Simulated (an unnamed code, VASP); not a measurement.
## Cross-check of BeS between VASP and the unnamed code

Wanted: the spread between two codes on one cell, functional and k mesh. The cell is taken from a series of runs on this material, whose earlier steps may have relaxed, scaled, displaced or heated it; both programs get it as it stands.

Calculated with the unnamed code; plane waves, with VASP 6.6.1 beside it; r2SCAN.

## (1) Starting point

It takes space group F-43m (No. 216, cubic). The conventional cell has a = 4.850 Å, b = 4.850 Å, c = 4.850 Å, α = 90.00°, β = 90.00°, γ = 90.00°. S has 4 Be at 2.10 Å nearest. Nearest to Be lie 4 S at 2.10 Å. Farther neighbours and most contacts between anions are not listed.

## (2) the unnamed code: single point, r2SCAN

The unnamed code runs on its default PAW (the set named soft_2) files.

A single point takes one fixed geometry, so differences don't come from the geometry; what else differs is listed under the comparison.

Input file input.yaml:

```yaml
crystal:
  lattice:
    - [0.0, 2.425, 2.425]
    - [2.425, 0.0, 2.425]
    - [2.425, 2.425, 0.0]
  atoms:
    - { symbol: S, position: [0.75, 0.75, 0.75] }
    - { symbol: Be, position: [0.0, 0.0, 0.0] }
kpoints:
  mp_grid: { grid: [8, 8, 8] }
scf:
  occupations: { method: fixed }
hamiltonian:
  xc: r2scan
  pseudopotentials: { kind: paw }
output:
  optics:
    e_range: [0, 20]
    de: 0.05
    sigma: 0.15
    nscf_kmesh: { grid: [11, 11, 11] }
    bands: auto
```

Run with:

```
> dft run input.yaml --threads 2 --pin off --max-ram 5120MiB --backend cpu --events-out ev --progress --plain --runs-dir out
```

Numbers of over 12 decimals in the logs are rounded to 6 here.

Output:

```text
Engine: dft, aarch64-unknown-linux-gnu
Pseudopotentials: kind: paw
Pseudopotential: S, paw, valence charge 6, recommended cutoff 500 eV (meta_gga), S.paw
Pseudopotential: Be, paw, valence charge 2, recommended cutoff 500 eV (meta_gga), Be.paw
Functional definition: r2SCAN
  parameter k0 = 0.174
  parameter k1 = 0.065
  parameter a1 = 4.9479
  exchange = r2scan_x(k0 = k0, k1 = k1, a1 = a1)
  correlation = r2scan_c
Crystal: 2 atoms, lattice volume = 28.521 Å³
Basis set: ecut = 500 eV, 725 PW (Γ), exchange–correlation on 108×108×108 points (64 copies of the dense FFT grid, shifted against one another)
Bands: 8, of which v1, the nominal top of the filled ones, is band 4 counted from 1 (3 counted from 0)
Symmetry: 24 space group operations
Space group: F-43m (ITA 216), of the structure as read, at distance tolerance 3.1e-5 Å
k-points: 29 of 512 (time reversal used)
Non-local potential: S, projectors of the file, l = 0: 2, l = 1: 2, l = 2: 2
Non-local potential: Be, projectors of the file, l = 0: 2, l = 1: 2, l = 2: 1
PAW form: soft (Blöchl's): semilocal exchange-correlation on the pseudo side does not see the compensation charge
PAW frozen core: S, regenerated for the run's functional (the file was generated under x = pbe(κ = 0.804, μ = 0.219515), c = pbe(β = 0.066725))
PAW frozen core: Be, regenerated for the run's functional (the file was generated under x = pbe(κ = 0.804, μ = 0.219515), c = pbe(β = 0.066725))
PAW one-centre angular grid: S, 302 points (default); XC on 160 Gauss nodes
PAW one-centre angular grid: Be, 302 points (default); XC on 255 of its mesh's 2635 points in the sphere
Initial density: superposition of atomic densities (neutral atoms: chi_scale 0, normalization atom), corrected by the library's trained network
Initial wavefunctions: pseudopotential atomic-orbital guess
Functional: x = r2scan, c = r2scan; τ floored in thin density (d = 2e-4 eV/Å³)
SCF iter   1: F=—  HF=-1001.520596 eV  |F-HF|=—  |Δ(HF+E_count)|=         —  Δρ=4.79e-3  dr2=5.24e-3  dr2_τ=2.98e-2  ethr=1.77e-3  ⟨swp⟩=4.3  Hψ=1676  notcnv=0  defer=42
preconditioner: auto → none  [insulator: Δε(μ)=3.468 eV  Ē_g=13.645 eV  n_scr=0 (ndim 8)  ℏωp=19.7 eV  f_vac=0.000  ε∞_Penn≈3.1]
SCF iter   2: F=—  HF=-1001.594392 eV  |F-HF|=—  |Δ(HF+E_count)|=   7.38e-2  Δρ=3.09e-3  dr2=2.14e-3  dr2_τ=2.89e-5  ethr=6.55e-5  ⟨swp⟩=2.1  Hψ=651  notcnv=0  defer=50
SCF iter   3: F=—  HF=-1001.595006 eV  |F-HF|=—  |Δ(HF+E_count)|=   6.14e-4  Δρ=1.50e-3  dr2=9.33e-4  dr2_τ=3.82e-5  ethr=2.68e-5  ⟨swp⟩=2.0  Hψ=409  notcnv=0  defer=51
SCF iter   4: F=—  HF=-1001.594971 eV  |F-HF|=—  |Δ(HF+E_count)|=   3.55e-5  Δρ=4.11e-4  dr2=7.01e-5  dr2_τ=6.71e-7  ethr=1.17e-5  ⟨swp⟩=2.9  Hψ=402  notcnv=0  defer=52
SCF iter   5: F=—  HF=-1001.594977 eV  |F-HF|=—  |Δ(HF+E_count)|=   6.69e-6  Δρ=1.75e-5  dr2=4.25e-8  dr2_τ=5.94e-9  ethr=8.76e-7  ⟨swp⟩=2.0  Hψ=351  notcnv=0  defer=52
SCF iter   6: F=—  HF=-1001.594978 eV  |F-HF|=—  |Δ(HF+E_count)|=   8.62e-7  Δρ=3.44e-6  dr2=3.81e-9  dr2_τ=2.70e-10  ethr=5.32e-10  ⟨swp⟩=2.0  Hψ=348  notcnv=0
SCF iter   7: F=-1001.594978 eV  HF=-1001.594978 eV  |F-HF|=1.96e-11  |Δ(HF+E_count)|=  4.02e-11  Δρ=2.25e-7  dr2=5.93e-12  dr2_τ=1.16e-12  ethr=1.00e-12  ⟨swp⟩=3.3  Hψ=1281  notcnv=0
SCF 1 converged in 7 iterations: F = -1001.594978 eV  dr2 = 5.93e-12
  greatest PAW one-centre occupation: 0.869 electrons in one spin orbital (limit 2), on the S atom at site 0 (counted from 0), in its partial waves of l = 0
NSCF: frozen V_eff on 56 k-points
NSCF: frozen V_eff on 1 k-points
[...]
output.optics: what the bands over the 23 summed would add to eps1, eps2 and the energy-loss function is held between a lower and an upper bound (7 Lanczos steps). eps1, eps2 and their loss function (loss_summed_bands) are given on every row as the summed bands alone make them. Along an axis, on a row where the two bounds hold the loss function to about 1 % of the greater of itself and 0.5 % of |1/eps|, its cell (loss_completed) is given, with the completed eps1 and eps2 that it is formed of (a cell that is left empty reads nan in the table and null in the record). The two bounds hold it so along every axis on all 401 rows up to 20.000 eV. [rest of the remark cut]
SCF converged after 7 iterations
Free energy (F): -1001.594978 eV
Harris-Foulkes:  -1001.594978 eV  (|F-HF|=1.96e-11)
Internal energy: -1001.594978 eV  (E = F + TS)
E sigma→0 (E₀):  -1001.594978 eV
Fermi energy:    5.131041 eV
--- Per-component energies (eV) ---
  E_band       = -1.728378
  E_kinetic    = 128.214013
  E_local      = -115.295473  (includes V_loc(G=0)·N_el)
  E_nonlocal   = 32.336020
  E_hartree    = 35.869749
  E_xc         = -111.331186
  E_vxc        = -117.609219  (∫ρ·V_xc dr)
  E_paw        = -670.445919  (= ΣΔE_a)
  E_vpaw       = -6.425419  (= ΣTr[D̂ρ^β])
  E_aug_tail   = 0.000001  (compensation charges beyond the density's cutoff)
  E_vtau       = 5.312211  (kinetic-family band-sum trace: ∫τ·v_τ [+ j·A + Jᵃ·Aᵃ] dr)
  E_ewald      = -300.820390
  E_core_change = -0.121794  (= ΣΔE_core)
  E_smearing   = -0.000000  (= −TS)
  E_closure    = -0.000000  (closes the sum)
  Σ components = -1001.594978   (vs F -1001.594978, Δ=0.00e0)
--- Band table (eV; the first three rows and the last of 29) ---
  k-point 0: bands = ["-9.1694", "5.1310", "5.1310", "5.1310", "11.3583", "11.3583", "11.3583", "11.8164"]
  k-point 1: bands = ["-8.9839", "3.9174", "4.9295", "4.9295", "11.3643", "11.7282", "11.7282", "13.0383"]
  k-point 2: bands = ["-8.4735", "1.7471", "4.5234", "4.5234", "11.3041", "12.2845", "12.2845", "15.2183"]
  k-point 28: bands = ["-6.8624", "0.7234", "1.1521", "1.7205", "12.0829", "13.8073", "14.3730", "14.6122"]
```

Run time: 16 s. Hardware: 2 threads of Arm Neoverse V1, shared host.

## (3) VASP: single point, r2SCAN

The same cell, functional and mesh now go to VASP, with its own data sets.

Lines of VASP's logs that name or quote its potential files are left out.

Input file INCAR:

```
  ALGO = Normal
  EDIFF = 1E-6
  ENCUT = 520
  ISIF = 2
  ISMEAR = 0
  LASPH = True
  LCHARG = True
  LELF = True
  LMIXTAU = True
  LREAL = False
  LVHAR = True
  LWAVE = False
  METAGGA = R2SCAN
  NBANDS = 11
  NELM = 60
  PREC = Accurate
  SIGMA = 0.01
```

Input file POSCAR:

```
BeS
1.0
    0.0000000000      2.4250000000      2.4250000000
    2.4250000000      0.0000000000      2.4250000000
    2.4250000000      2.4250000000      0.0000000000
S Be
1 1
Direct
    0.7500000000      0.7500000000      0.7500000000
    0.0000000000      0.0000000000      0.0000000000
```

Input file KPOINTS:

```
k-points
0
Gamma
  8 8 8
```

PAW data sets: S and Be (PBE family, release 64).

Run with:

```
> mpirun -np 1 vasp_std > vasp.out
```

Output:

```text
[banner, memory and clock lines left out]
POSCAR found type information on POSCAR S Be
 POSCAR found :  2 types and       2 ions
|                                                                             |
|                                                                             |
|     You enforced a specific xc type in the INCAR file but a different       |
|     [... a line on the potential file left out ...]
|     I HOPE YOU KNOW WHAT YOU ARE DOING!                                     |
|                                                                             |

 LDA part: xc-table for (None), standard interpolation
 POSCAR, INCAR and KPOINTS ok, starting setup
 FFT: planning ... GRIDC
 FFT: planning ... GRID_SOFT
 FFT: planning ... GRID
 WAVECAR not read
 entering main loop
N       E                     dE             d eps       ncg     rms          rms(c)
DAV:   1     0.153690983157E+02    0.15369E+02   -0.40644E+03   646   0.644E+02
DAV:   2    -0.150651769121E+02   -0.30434E+02   -0.29000E+02   823   0.120E+02
DAV:   3    -0.163221526870E+02   -0.12570E+01   -0.12542E+01   837   0.243E+01
DAV:   4    -0.163291988522E+02   -0.70462E-02   -0.70448E-02   793   0.211E+00
DAV:   5    -0.163292431588E+02   -0.44307E-04   -0.44306E-04   816   0.168E-01    0.589E+00
DAV:   6    -0.147120804484E+02    0.16172E+01   -0.41305E-01   689   0.450E+00    0.516E+00
DAV:   7    -0.154195920375E+02   -0.70751E+00   -0.52611E-01   714   0.423E+00    0.763E-01
DAV:   8    -0.146830628930E+02    0.73653E+00   -0.42757E-01   674   0.430E+00    0.151E+00
DAV:   9    -0.147594776298E+02   -0.76415E-01   -0.11352E-02   737   0.840E-01    0.565E-01
DAV:  10    -0.147792958321E+02   -0.19818E-01   -0.11438E-02   647   0.101E+00    0.252E-01
DAV:  11    -0.147825127427E+02   -0.32169E-02   -0.99285E-04   777   0.266E-01    0.175E-01
DAV:  12    -0.147846350836E+02   -0.21223E-02   -0.44112E-04   665   0.175E-01    0.728E-02
DAV:  13    -0.147837921896E+02    0.84289E-03   -0.72912E-04   647   0.243E-01    0.345E-02
DAV:  14    -0.147847028551E+02   -0.91067E-03   -0.44885E-04   659   0.214E-01    0.933E-03
DAV:  15    -0.147847085525E+02   -0.56975E-05   -0.10140E-05   797   0.289E-02    0.448E-03
DAV:  16    -0.147847057135E+02    0.28390E-05   -0.12422E-05   674   0.281E-02    0.113E-02
DAV:  17    -0.147847089494E+02   -0.32359E-05   -0.10347E-05   650   0.248E-02    0.404E-03
DAV:  18    -0.147847090011E+02   -0.51661E-07   -0.30746E-07   388   0.460E-03
   1 F= -.14784709E+02 E0= -.14784709E+02  d E =-.633181E-87
```

From OUTCAR (step 3):

```text
 ion  position               nearest neighbor table
   1  0.750  0.750  0.750-   2 2.10   2 2.10   2 2.10   2 2.10
   2  0.000  0.000  0.000-   1 2.10   1 2.10   1 2.10   1 2.10

----------------------------------------------------------------------------------------

  volume of cell :      28.5210

  direct lattice vectors                    reciprocal lattice vectors
     0.000000000  2.425000000  2.425000000    -0.206185567  0.206185567  0.206185567
     2.425000000  0.000000000  2.425000000     0.206185567 -0.206185567  0.206185567
     2.425000000  2.425000000  0.000000000     0.206185567  0.206185567 -0.206185567

 Following reciprocal coordinates:
            Coordinates               Weight
  0.000000  0.000000  0.000000      1.000000
  0.125000  0.000000  0.000000      8.000000
  0.250000  0.000000  0.000000      8.000000
  0.375000  0.000000  0.000000      8.000000
  0.500000  0.000000  0.000000      4.000000
  0.125000  0.125000  0.000000      6.000000
  0.250000  0.125000  0.000000     24.000000
  0.375000  0.125000  0.000000     24.000000
  0.500000  0.125000  0.000000     24.000000
 -0.375000  0.125000  0.000000     24.000000
 -0.250000  0.125000  0.000000     24.000000
 -0.125000  0.125000  0.000000     12.000000
  0.250000  0.250000  0.000000      6.000000
  0.375000  0.250000  0.000000     24.000000
  0.500000  0.250000  0.000000     24.000000
 -0.375000  0.250000  0.000000     24.000000
 -0.250000  0.250000  0.000000     12.000000
  0.375000  0.375000  0.000000      6.000000
  0.500000  0.375000  0.000000     24.000000
 -0.375000  0.375000  0.000000     12.000000
  0.500000  0.500000  0.000000      3.000000
  0.375000  0.250000  0.125000     24.000000
  0.500000  0.250000  0.125000     48.000000
 -0.375000  0.250000  0.125000     24.000000
 [... further k-points ...]
   k-points           NKPTS =     29   k-points in BZ     NKDIM =     29   number of bands    NBANDS=     11
   number of dos      NEDOS =    301   number of ions     NIONS =      2
   total plane-waves  NPLWV =  21952
[...]
k-point     8 :       0.3750    0.1250    0.0000
  band No.  band energies     occupation
      1      -9.0638      2.00000
      2      -0.6095      2.00000
      3       2.5940      2.00000
      4       2.6269      2.00000
      5      10.0937      0.00000
      6      11.5608      0.00000
      7      12.2153      0.00000
      8      13.5449      0.00000
      9      17.6489      0.00000
     10      18.8598      0.00000
     11      20.0354      0.00000

 k-point     9 :       0.5000    0.1250    0.0000
  band No.  band energies     occupation
      1      -8.5845      2.00000
      2      -1.7229      2.00000
      3       2.1992      2.00000
      4       2.5906      2.00000
      5      10.2118      0.00000
      6      11.4144      0.00000
      7      11.9055      0.00000
      8      15.4263      0.00000
      9      18.3485      0.00000
     10      19.7075      0.00000
     11      20.7208      0.00000

 k-point    10 :      -0.3750    0.1250    0.0000
  band No.  band energies     occupation
      1      -8.6992      2.00000
      2      -1.4762      2.00000
      3       2.0145      2.00000
      4       2.8684      2.00000
      5      10.4984      0.00000
      6      11.4122      0.00000
      7      11.6629      0.00000
      8      15.5988      0.00000
      9      17.3450      0.00000
     10      18.8888      0.00000
     11      20.8022      0.00000

 [... further k-points ...]

------------------------ aborting loop because EDIFF is reached ----------------------------------------

  FORCE on cell =-STRESS in cart. coord.  units (eV):
  Direction    XX          YY          ZZ          XY          YZ          ZX
  --------------------------------------------------------------------------------------
  augment   -15.98195   -15.98195   -15.98195    -0.00000    -0.00000    -0.00000
  -------------------------------------------------------------------------------------
  Total        0.2540167      0.2540167      0.2540167      0.0000000      0.0000000     -0.0000000
  in kB       14.2694606     14.2694606     14.2694606      0.0000000      0.0000000     -0.0000000
  external PRESSURE =      14.2694606 kB  Pullay stress =       0.0000000 kB

 VOLUME and BASIS-vectors are now :
 -----------------------------------------------------------------------------
  energy-cutoff  :      520.00
  volume of cell :       28.52
      direct lattice vectors                 reciprocal lattice vectors
     0.000000000  2.425000000  2.425000000    -0.206185567  0.206185567  0.206185567
     2.425000000  0.000000000  2.425000000     0.206185567 -0.206185567  0.206185567
     2.425000000  2.425000000  0.000000000     0.206185567  0.206185567 -0.206185567

 POSITION                                       TOTAL-FORCE (eV/Angst)
 -----------------------------------------------------------------------------------
      3.63750      3.63750      3.63750         0.000000      0.000000      0.000000
      0.00000      0.00000      0.00000        -0.000000     -0.000000     -0.000000
 -----------------------------------------------------------------------------------
    total drift:                               -0.000000     -0.000000     -0.000000

  FREE ENERGIE OF THE ION-ELECTRON SYSTEM (eV)
  ---------------------------------------------------
  free  energy   TOTEN  =       -14.7847090011 eV

  energy  without entropy=      -14.7847090011  energy(sigma->0) =      -14.78470900

[... 14 further parts left out ...]
```

The run ends at a pressure of 1.43 GPa.

## (4) Side by side

Known differences besides the potentials themselves: VASP keeps PBE cores, the unnamed code makes them for the functional; fixed occupations in the unnamed code, narrow Gaussian smearing in VASP; the cutoff is 500 eV in the unnamed code and 520 eV in VASP. Total energies have different zeros and are not compared.

Compared:

```
              quantity  unnamed  VASP  difference
gap on the k mesh (eV)   3.564  3.573      -0.009
```

A gap on the mesh is an upper bound, since the band edges may lie between its points.

## (5) Summary of results

```json
{"difference in gap on the k mesh (single point, r2SCAN)": "-0.0092 eV"}
```

The difference in gap on the k mesh is -0.0092 eV (single point, r2SCAN), within the 0.08 eV picked in this series as the mark of a large difference. How closely two codes agree says nothing of how well the functional describes the real material.

[Lines on the potential files, build, host, timing and source positions are cut from VASP's logs without a mark.]

[Logs are printed without paths, hosts, clocks, repeated set-up lines and the standing remarks that a program may print on its own settings, such as how far it seeks lower states.]

[Hosts, paths, dates, database ids (printed as entryN), source tags and the programs' standing remarks are cut or masked in the printed files.]

[VASP runs that did not converge can be left out without a line of their own.]
